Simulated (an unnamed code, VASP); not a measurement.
# SnO2 in two plane-wave programs, part 2 of 2

Wanted: the spread between two codes on one cell, functional and k mesh. The structure shown is the end of the unnamed-code relaxation below.

VASP 6.6.1 and the unnamed code.

So far. Step 3 (VASP: single point, PBEsol, pair 1): The run ends at a pressure of 5.66 GPa, with forces up to 0.018 eV/Å.

## Step 6: VASP: single point, PBEsol, pair 2

Level of this step: PBEsol; plane waves and PAW (Sn_d, O) (VASP).

The same cell, functional, mesh and smearing now go to VASP, with its own data sets.

Contents of INCAR:

```
SYSTEM = SnO2
PREC = Accurate
ENCUT = 600
EDIFF = 1E-06
NELM = 120
ISMEAR = -1
SIGMA = 0.02
LREAL = .FALSE.
ALGO = Normal
GGA = PS
NBANDS = 32
LORBIT = 11
LWAVE = .FALSE.
LCHARG = .FALSE.
ISIF = 2
LASPH = .TRUE.
GGA_COMPAT = .FALSE.
EFERMI = MIDGAP
KPAR = 2
```

Contents of POSCAR:

```
SnO2
1.0
    4.6382852912      0.0000000000      0.0000000000
    0.0000000000      4.6382852912      0.0000000000
    0.0000000000      0.0000000000      3.1723646336
Sn O
2 4
Direct
    0.0000000000      0.0000000000      0.0000000000
    0.5000000000      0.5000000000      0.5000000000
    0.3054502516      0.3054502516      0.0000000000
    0.1945497484      0.8054502516      0.5000000000
    0.6945497484      0.6945497484      0.0000000000
    0.8054502516      0.1945497484      0.5000000000
```

Contents of KPOINTS:

```
Automatic mesh
0
Gamma
6 6 9
0 0 0
```

PAW data sets: Sn_d and O (PBE family, release 64).

Started as:

```sh
> mpirun -np 2 vasp_std
```

Numbers of over 12 decimals in the logs are rounded to 6 here.

The log of the run:

```text
[banner, memory and clock lines left out]
running    2 mpi-ranks, on    1 nodes
[...]
[... a notice as in an earlier step ...]

 LDA part: xc-table for (Slater+PW92), standard interpolation
 POSCAR, INCAR and KPOINTS ok, starting setup
[...]
entering main loop
       N       E                     dE             d eps       ncg     rms          rms(c)
DAV:   1     0.674684708347E+03    0.67468E+03   -0.28646E+04  3520   0.281E+03
DAV:   2     0.576938567943E+02   -0.61699E+03   -0.58905E+03  3544   0.718E+02
DAV:   3    -0.399529087619E+02   -0.97647E+02   -0.96487E+02  3584   0.232E+02
DAV:   4    -0.449433229538E+02   -0.49904E+01   -0.49671E+01  3872   0.567E+01
[...]
DAV:  12    -0.394399009768E+02   -0.21188E-05   -0.20723E-05  4192   0.373E-02    0.112E-02
DAV:  13    -0.394398985047E+02    0.24721E-05   -0.11548E-05  4152   0.554E-02    0.200E-03
DAV:  14    -0.394398983648E+02    0.13991E-06   -0.89590E-07  2296   0.117E-02
   1 F= -.39439898E+02 E0= -.39439898E+02  d E =-.516352E-20
```

From OUTCAR (step 6):

```text
  Total        6.6886985      6.6886985      6.8452195      0.0000000      0.0000000      0.0000000
  in kB      157.0197165    157.0197165    160.6941065      0.0000000      0.0000000      0.0000000
  external PRESSURE =     158.2445132 kB  Pullay stress =       0.0000000 kB

 POSITION                                       TOTAL-FORCE (eV/Angst)
 -----------------------------------------------------------------------------------
      0.00000      0.00000      0.00000         0.000000     -0.000000      0.000000
      2.31914      2.31914      1.58618         0.000000     -0.000000      0.000000
      1.41677      1.41677      0.00000        -0.008113     -0.008113      0.000000
      0.90238      3.73591      1.58618         0.008113     -0.008113      0.000000
      3.22152      3.22152      0.00000         0.008113      0.008113     -0.000000
      3.73591      0.90238      1.58618        -0.008113      0.008113     -0.000000
 -----------------------------------------------------------------------------------
    total drift:                                0.000000     -0.000000     -0.000000

  FREE ENERGIE OF THE ION-ELECTRON SYSTEM (eV)
  ---------------------------------------------------
  free  energy   TOTEN  =       -39.4398983648 eV

  energy  without entropy=      -39.4398983648  energy(sigma->0) =      -39.43989836

[... 1 part as in an earlier step ...]

[... 2 further parts left out ...]
[key lines of the parts left out:]
E-fermi :   7.4149
```

The run ends at a pressure of 15.82 GPa, with forces up to 0.011 eV/Å.

## Step 7: Comparison

The two programs side by side:

```csv
quantity,unnamed code,VASP,difference
pressure (GPa),15.01,15.82,-0.82
gap on the k mesh (eV),1.659,1.657,+0.001
```

The largest component of a force difference here is 11 meV/Å. A gap on the mesh is an upper bound, since the band edges may lie between its points.

## Step 8: unnamed code: relaxation, PBEsol

This run makes the geometry at which the two programs are then compared. The cell compared in this pair holds 74.72 Å³, against 68.25 Å³ for the pair before.

The structure compared here is the end of the unnamed-code relaxation.

Contents of input.yaml:

```yaml
crystal:
  lattice:
    - [4.7685969899, 0.0, 0.0]
    - [0.0, 4.7685969899, 0.0]
    - [0.0, 0.0, 3.211367524]
  atoms:
    - { symbol: Sn, position: [0.0, 0.0, 0.0] }
    - { symbol: Sn, position: [0.5, 0.5, 0.5] }
    - { symbol: O, position: [0.3062986064, 0.3062986064, 0.0] }
    - { symbol: O, position: [0.1937013936, 0.8062986064, 0.5] }
    - { symbol: O, position: [0.6937013936, 0.6937013936, 0.0] }
    - { symbol: O, position: [0.8062986064, 0.1937013936, 0.5] }
kpoints:
  mp_grid: { grid: [6, 6, 9] }
scf:
  occupations: { method: fermi_dirac, width: 0.02 }
hamiltonian:
  xc: pbesol
  pseudopotentials: { kind: paw, paw: { folder: soft_1 }, xc_functional: pbe }
basis:
  ecutwfc: 600
output:
  forces: true
  stress: true
  write_density: true
  write_potential: true
  elf: true
  volumetric_format: npy
relax:
  f_tol: 0.005
  max_steps: 70
  cell: { stress_tol: 0.02, p_target: -4 }
```

Started as:

```sh
> dft run input.yaml --threads 4 --pin off --max-ram 10240MiB --backend cpu --events-out ev --progress --plain --runs-dir out
```

The log of the run:

```text
[...]
Crystal: 6 atoms, lattice volume = 73.025 Å³
Basis set: ecut = 600 eV, 2441 PW (Γ), exchange–correlation on 80×80×54 points (8 copies of the dense FFT grid, shifted against one another)
Bands: 32, of which v1, the nominal top of the filled ones, is band 26 counted from 1 (25 counted from 0)
Symmetry: 16 space group operations
[...]
k-points: 50 of 324
[...]
cell:  # Å, volume = 74.7162 Å³
    - [4.814796, 0, 0.0]
    - [0, 4.814796, 0.0]
    - [0.0, 0.0, 3.222990]
  atoms:
    - { symbol: Sn, position: [0, 0, 0.0] }
    - { symbol: Sn, position: [0.5, 0.5, 0.5] }
    - { symbol: O, position: [0.306779, 0.306779, 0.0] }
    - { symbol: O, position: [0.193221, 0.806779, 0.5] }
    - { symbol: O, position: [0.693221, 0.693221, 0.0] }
    - { symbol: O, position: [0.806779, 0.193221, 0.5] }
[key lines of the parts left out:]
SCF converged after 5 iterations
Free energy (F): -14143.230504 eV
Fermi energy:    9.141457 eV
P = ⅓ Tr σ = -3.9987 GPa (-39.987 kbar)
```

Together with a second run for the bands (not shown), it took 21 s on 4 threads of Arm Neoverse V1, shared host.

## Step 9: VASP: single point, PBEsol, pair 3

The same cell, functional, mesh and smearing now go to VASP, with its own data sets.

INCAR is that of step 6.

Contents of POSCAR:

```
SnO2
1.0
    4.8147959603      0.0000000000      0.0000000000
    0.0000000000      4.8147959603      0.0000000000
    0.0000000000      0.0000000000      3.2229896688
Sn O
2 4
Direct
    0.0000000000      0.0000000000      0.0000000000
    0.5000000000      0.5000000000      0.5000000000
    0.3067790317      0.3067790317      0.0000000000
    0.1932209683      0.8067790317      0.5000000000
    0.6932209683      0.6932209683      0.0000000000
    0.8067790317      0.1932209683      0.5000000000
```

KPOINTS is that of step 6.

Started as:

```sh
> mpirun -np 2 vasp_std
```

The log of the run:

```text
[... set-up lines as in an earlier step ...]
 entering main loop
       N       E                     dE             d eps       ncg     rms          rms(c)
DAV:   1     0.663226434177E+03    0.66323E+03   -0.28334E+04  3488   0.274E+03
DAV:   2     0.599031297726E+02   -0.60332E+03   -0.57893E+03  3544   0.717E+02
DAV:   3    -0.397261362501E+02   -0.99629E+02   -0.98208E+02  3712   0.230E+02
DAV:   4    -0.449137992040E+02   -0.51877E+01   -0.51658E+01  3848   0.576E+01
[...]
DAV:  12    -0.396657305623E+02   -0.22319E-05   -0.15540E-05  4096   0.263E-02    0.154E-02
DAV:  13    -0.396657272273E+02    0.33350E-05   -0.13961E-05  4096   0.442E-02    0.270E-03
DAV:  14    -0.396657274379E+02   -0.21057E-06   -0.77261E-07  2400   0.821E-03
   1 F= -.39665727E+02 E0= -.39665727E+02  d E =-.120707E-09
```

Parts of OUTCAR (step 9):

```text
  Total       -1.6725261     -1.6725261     -1.5066297      0.0000000      0.0000000      0.0000000
  in kB      -35.8648317    -35.8648317    -32.3074313      0.0000000      0.0000000      0.0000000
  external PRESSURE =     -34.6790316 kB  Pullay stress =       0.0000000 kB

 POSITION                                       TOTAL-FORCE (eV/Angst)
 -----------------------------------------------------------------------------------
      0.00000      0.00000      0.00000         0.000000      0.000000      0.000000
      2.40740      2.40740      1.61149         0.000000      0.000000      0.000000
      1.47708      1.47708      0.00000        -0.015297     -0.015297      0.000000
      0.93032      3.88448      1.61149         0.015297     -0.015297      0.000000
      3.33772      3.33772      0.00000         0.015297      0.015297      0.000000
      3.88448      0.93032      1.61149        -0.015297      0.015297      0.000000
 -----------------------------------------------------------------------------------
    total drift:                                0.000000      0.000000     -0.000000

  FREE ENERGIE OF THE ION-ELECTRON SYSTEM (eV)
  ---------------------------------------------------
  free  energy   TOTEN  =       -39.6657274379 eV

  energy  without entropy=      -39.6657274377  energy(sigma->0) =      -39.66572744

[... 1 part as in an earlier step ...]

[... 2 further parts left out ...]
[key lines of the parts left out:]
E-fermi :   5.8630
```

The run ends at a pressure of -3.47 GPa, with forces up to 0.022 eV/Å.

## Step 10: Comparison

Compared:

```csv
quantity,unnamed code,VASP,difference
pressure (GPa),-4.00,-3.47,-0.53
gap on the k mesh (eV),0.705,0.698,+0.006
```

The largest component of a force difference here is 15 meV/Å. A gap on the mesh is an upper bound, since the band edges may lie between its points.

## Step 11: Outcome

* difference in gap on the k mesh (single point, PBEsol, pair 1): 0.0038 eV
* r.m.s. force difference (single point, PBEsol, pair 1): 8.5 meV/Å
* difference in pressure (single point, PBEsol, pair 1): -0.66 GPa
* difference in gap on the k mesh (single point, PBEsol, pair 2): 0.0014 eV
* r.m.s. force difference (single point, PBEsol, pair 2): 7.5 meV/Å
* difference in pressure (single point, PBEsol, pair 2): -0.82 GPa
* difference in gap on the k mesh (single point, PBEsol, pair 3): 0.0063 eV
* r.m.s. force difference (single point, PBEsol, pair 3): 10 meV/Å
* difference in pressure (single point, PBEsol, pair 3): -0.53 GPa

What this shows: The r.m.s. force difference is 10 meV/Å (single point, PBEsol, pair 3), within the 12 meV/Å picked in this series as the mark of a large difference. 3 further pairs of this series are not shown here. Such differences can come from data sets, numerical settings and the points named under the comparisons, not from the functional's error against experiment.

[Lines on the potential files, build, host, timing and source positions are cut from VASP's logs without a mark.]

[Logs are printed without paths, hosts, clocks, repeated set-up lines and the standing remarks that a program may print on its own settings, such as how far it seeks lower states.]

[Hosts, paths, dates, database ids (printed as entryN), source tags and the programs' standing remarks are cut or masked in the printed files.]

[VASP runs that did not converge can be left out without a line of their own.]
